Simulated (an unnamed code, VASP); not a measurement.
**ZnS: VASP beside the unnamed code**

One calculation is typed for both programs; each brings its own data sets. How far apart do they land? The cell is taken from a series of runs on this material, whose earlier steps may have relaxed, scaled, displaced or heated it; both programs get it as it stands.

Main program and level: unnamed code; plane waves, with VASP 6.6.1 beside it; PBEsol and LDA.

### Step 1. The starting structure

The structure is cubic, space group F-43m (No. 216). The conventional cell has a = 5.356 Å, b = 5.356 Å, c = 5.356 Å, α = 90.00°, β = 90.00°, γ = 90.00°. Nearest to Zn lie 4 S at 2.32 Å. S has 4 Zn at 2.32 Å nearest. Farther neighbours and most contacts between anions are not listed.

Coordinates:

```cif
data_structure
_symmetry_space_group_name_H-M 'F-43m'
_symmetry_Int_Tables_number 216
_cell_length_a 5.3557
_cell_length_b 5.3557
_cell_length_c 5.3557
_cell_angle_alpha 90.000
_cell_angle_beta 90.000
_cell_angle_gamma 90.000
_cell_volume 153.62
loop_
_atom_site_label
_atom_site_type_symbol
_atom_site_symmetry_multiplicity
_atom_site_Wyckoff_symbol
_atom_site_fract_x
_atom_site_fract_y
_atom_site_fract_z
_atom_site_occupancy
Zn1 Zn 4 d 0.25000 0.25000 0.75000 1
S1 S 4 a 0.00000 0.00000 0.00000 1
```

### Step 2. The unnamed code: dielectric response, PBEsol

The unnamed code runs on its default PAW (the set named soft_2) files.

The response to a field tests empty states and converges slowly with the mesh.

Input file input.yaml:

```yaml
crystal:
  lattice:
    - [0.0, 2.6778395517, 2.6778395517]
    - [2.6778395517, 0.0, 2.6778395517]
    - [2.6778395517, 2.6778395517, 0.0]
  atoms:
    - { symbol: Zn, position: [0.25, 0.25, 0.25] }
    - { symbol: S, position: [0.0, 0.0, 0.0] }
kpoints:
  mp_grid: { grid: [7, 7, 7] }
scf:
  occupations: { method: fixed }
hamiltonian:
  xc: pbesol
  pseudopotentials: { kind: paw }
dielectric: {}
```

Launch:

```console
dft run input.yaml --threads 4 --pin off --max-ram 8192MiB --backend cpu --events-out ev --progress --plain --runs-dir out
```

Numbers of over 12 decimals in the logs are rounded to 6 here.

The program printed:

```text
Engine: dft, aarch64-unknown-linux-gnu
Pseudopotentials: kind: paw
Pseudopotential: Zn, paw, valence charge 12, recommended cutoff 420 eV (normal), Zn.paw
Pseudopotential: S, paw, valence charge 6, recommended cutoff 420 eV (normal), S.paw
Functional definition: PBEsol
  exchange = pbesol_x
  correlation = pbesol_c
Crystal: 2 atoms, lattice volume = 38.405 Å³
Basis set: ecut = 420 eV, 749 PW (Γ), exchange–correlation on 54×54×54 points (8 copies of the dense FFT grid, shifted against one another)
Bands: 13, of which v1, the nominal top of the filled ones, is band 9 counted from 1 (8 counted from 0)
Symmetry: 24 space group operations
k-points: 64 of 343 (irreducible under 4 space group operations, time reversal used)
Non-local potential: Zn, projectors of the file, l = 0: 2, l = 1: 2, l = 2: 3, l = 3: 1
Non-local potential: S, projectors of the file, l = 0: 2, l = 1: 2, l = 2: 2
PAW form: soft (Blöchl's): semilocal exchange-correlation on the pseudo side does not see the compensation charge
PAW frozen core: Zn, regenerated for the run's functional, and the local potential with it (the file was generated under x = pbe(κ = 0.804, μ = 0.219515), c = pbe(β = 0.066725))
PAW frozen core: S, regenerated for the run's functional, and the local potential with it (the file was generated under x = pbe(κ = 0.804, μ = 0.219515), c = pbe(β = 0.066725))
PAW one-centre angular grid: Zn, 590 points (default); XC on 64 Gauss nodes
PAW one-centre angular grid: S, 110 points (default); XC on 64 Gauss nodes
Initial density: superposition of atomic densities (neutral atoms: chi_scale 0, normalization atom), corrected by the library's trained network
Initial wavefunctions: pseudopotential atomic-orbital guess
Functional: x = pbesol(κ = 0.804, μ = 0.123457), c = pbesol(β = 0.046)
SCF iter   1: F=—  HF=-4167.443876 eV  |F-HF|=—  |Δ(HF+E_count)|=         —  Δρ=5.53e-3  dr2=1.35e-2  ethr=1.77e-3  ⟨swp⟩=5.1  Hψ=4487  notcnv=0  defer=122
preconditioner: auto → none  [insulator: Δε(μ)=2.033 eV  Ē_g=12.224 eV  n_scr=14 (ndim 8)  ℏωp=25.4 eV  f_vac=0.023  ε∞_Penn≈5.3]
SCF iter   2: F=—  HF=-4167.439391 eV  |F-HF|=—  |Δ(HF+E_count)|=   4.48e-3  Δρ=8.90e-4  dr2=1.59e-4  ethr=7.52e-5  ⟨swp⟩=3.0  Hψ=2050  notcnv=0  defer=122
SCF iter   3: F=—  HF=-4167.439420 eV  |F-HF|=—  |Δ(HF+E_count)|=   2.88e-5  Δρ=7.71e-4  dr2=1.25e-4  ethr=8.83e-7  ⟨swp⟩=2.0  Hψ=1477  notcnv=0  defer=122
SCF iter   4: F=—  HF=-4167.439424 eV  |F-HF|=—  |Δ(HF+E_count)|=   4.17e-6  Δρ=2.36e-4  dr2=1.60e-5  ethr=6.92e-7  ⟨swp⟩=2.0  Hψ=1412  notcnv=0  defer=77
SCF iter   5: F=—  HF=-4167.439424 eV  |F-HF|=—  |Δ(HF+E_count)|=   7.27e-7  Δρ=4.04e-5  dr2=3.87e-7  ethr=8.90e-8  ⟨swp⟩=2.0  Hψ=1326  notcnv=0
SCF iter   6: F=—  HF=-4167.439424 eV  |F-HF|=—  |Δ(HF+E_count)|=   2.01e-8  Δρ=4.16e-6  dr2=3.93e-9  ethr=2.15e-9  ⟨swp⟩=2.0  Hψ=1378  notcnv=0
SCF iter   7: F=-4167.439424 eV  HF=-4167.439424 eV  |F-HF|=1.91e-11  |Δ(HF+E_count)|=   5.38e-9  Δρ=1.91e-7  dr2=9.85e-12  ethr=1.00e-12  ⟨swp⟩=2.2  Hψ=3596  notcnv=0
SCF 1 converged in 7 iterations: F = -4167.439424 eV  dr2 = 9.85e-12
  greatest PAW one-centre occupation: 0.983 electrons in one spin orbital (limit 2), on the Zn atom at site 0 (counted from 0), in its partial waves of l = 2
NSCF: frozen V_eff on 6 k-points
DFPT response loops at Γ: preconditioner auto → none (the input reference at scf.mixing.eps_inf says where Resta's filter doesn't serve); β = 0.50; Broyden in place of MSR1
── the response to a field inside a basis, on 8×8×8 k-points: an SCF that follows is theirs, and a resumed run solves both again ──
Bands: 10, of which v1, the nominal top of the filled ones, is band 9 counted from 1 (8 counted from 0)
k-points: 60 of 512 (irreducible under 6 space group operations, time reversal used)
Initial density: handed on by an earlier stage of this run
Initial wavefunctions: pseudopotential atomic-orbital guess (no wavefunctions were taken with the density)
Eigensolver: Dense (60 Hₖ)
SCF iter   1: F=—  HF=-4167.440157 eV  |F-HF|=—  |Δ(HF+E_count)|=         —  Δρ=1.87e-4  dr2=5.65e-6  ethr=1.00e-1
preconditioner: auto → none  [insulator: Δε(μ)=2.433 eV  Ē_g=9.929 eV  n_scr=14 (ndim 8)  ℏωp=25.4 eV  f_vac=0.017  ε∞_Penn≈7.6]
SCF iter   2: F=—  HF=-4167.440154 eV  |F-HF|=—  |Δ(HF+E_count)|=   2.79e-6  Δρ=2.21e-4  dr2=8.57e-6  ethr=3.14e-8
SCF iter   3: F=—  HF=-4167.440155 eV  |F-HF|=—  |Δ(HF+E_count)|=   9.73e-7  Δρ=7.37e-5  dr2=1.63e-6  ethr=3.14e-8
SCF iter   4: F=-4167.440153 eV  HF=-4167.440153 eV  |F-HF|=5.95e-8  |Δ(HF+E_count)|=   1.38e-6  Δρ=1.75e-5  dr2=7.72e-8  ethr=9.03e-9
SCF 1 converged in 4 iterations: F = -4167.440153 eV  dr2 = 7.72e-8
DFPT response loops at Γ: mixed as the last ones told, above
SCF converged after 7 iterations
Free energy (F): -4167.439424 eV
Harris-Foulkes:  -4167.439424 eV  (|F-HF|=1.91e-11)
Internal energy: -4167.439424 eV  (E = F + TS)
E sigma→0 (E₀):  -4167.439424 eV
Fermi energy:    6.043246 eV
--- Per-component energies (eV) ---
  E_band       = 7.385592
  E_kinetic    = 238.661110
  E_local      = -2024.065968  (includes V_loc(G=0)·N_el)
  E_nonlocal   = 643.842772
  E_hartree    = 845.095105
  E_xc         = -232.142817
  E_vxc        = -140.352560  (∫ρ·V_xc dr)
  E_paw        = -2375.000819  (= ΣΔE_a)
  E_vpaw       = -400.889601  (= ΣTr[D̂ρ^β])
  E_aug_tail   = -0.000371  (compensation charges beyond the density's cutoff)
  E_ewald      = -1264.687740
  E_core_change = 0.859304  (= ΣΔE_core)
  E_smearing   = -0.000000  (= −TS)
  E_closure    = 0.000000  (closes the sum)
  Σ components = -4167.439424   (vs F -4167.439424, Δ=0.00e0)
--- Band table (eV; the first three rows and the last of 64) ---
  k-point 0: bands = [... 5 lower, 0.0881, 6.0432, 6.0432, 6.0432, 8.1304, 12.2943, 12.2943, 12.2943]
  k-point 1: bands = [... 5 lower, 0.0859, 4.6335, 5.8432, 5.8432, 9.1007, 12.2331, 12.6232, 12.6232]
  k-point 2: bands = [... 5 lower, 0.0933, 2.6173, 5.4474, 5.4474, 9.4670, 12.9652, 12.9652, 13.2819]
  k-point 63: bands = [... 5 lower, 0.1872, 1.5849, 3.0034, 4.8033, 10.7099, 12.6464, 13.8585, 14.2744]
--- Dielectric response (ions clamped): 3 representative field directions + reference, inside a basis on a mesh of 512 k-points (Σ response iterations 15) ---
  ε∞ (high-frequency dielectric tensor):
        6.094435     0.000000    -0.000000
        0.000000     6.094435     0.000000
       -0.000000     0.000000     6.094435
  Born effective charges Z* (e; rows j = field, columns β = displacement):
    site 0:
         1.94679    0.00000   -0.00000
         0.00000    1.94679    0.00000
         0.00000    0.00000    1.94679
    site 1:
        -1.94679   -0.00000    0.00000
        -0.00000   -1.94679   -0.00000
        -0.00000   -0.00000   -1.94679
  Z* charge neutrality: 1.947e-4 e pre-enforcement
  solved inside a basis spanned on kpoints, on 8×8×8 k-points, its susceptibility summed on 12×12×12: ε∞ is read to err by 1.6e-2, Z* by 1.3e-2 e (field_mesh: kpoints solves on kpoints); Z* is corrected for what the basis lacks
```

Run time: 10 s. Hardware: 4 threads of Arm Neoverse V1, shared host; peak memory 0.43 GiB.

In the SCF lines HF is the Harris–Foulkes energy and dr2 the Hartree energy of the density residual, in eV; the loop may stop once dr2 is under the threshold and the program's other checks hold. Hψ counts applications of the Hamiltonian.

(Continued in part 2 of 3.)

[Lines on the potential files, build, host, timing and source positions are cut from VASP's logs without a mark.]

[Logs are printed without paths, hosts, clocks, repeated set-up lines and the standing remarks that a program may print on its own settings, such as how far it seeks lower states.]

[Hosts, paths, dates, database ids (printed as entryN), source tags and the programs' standing remarks are cut or masked in the printed files.]

[VASP runs that did not converge can be left out without a line of their own.]
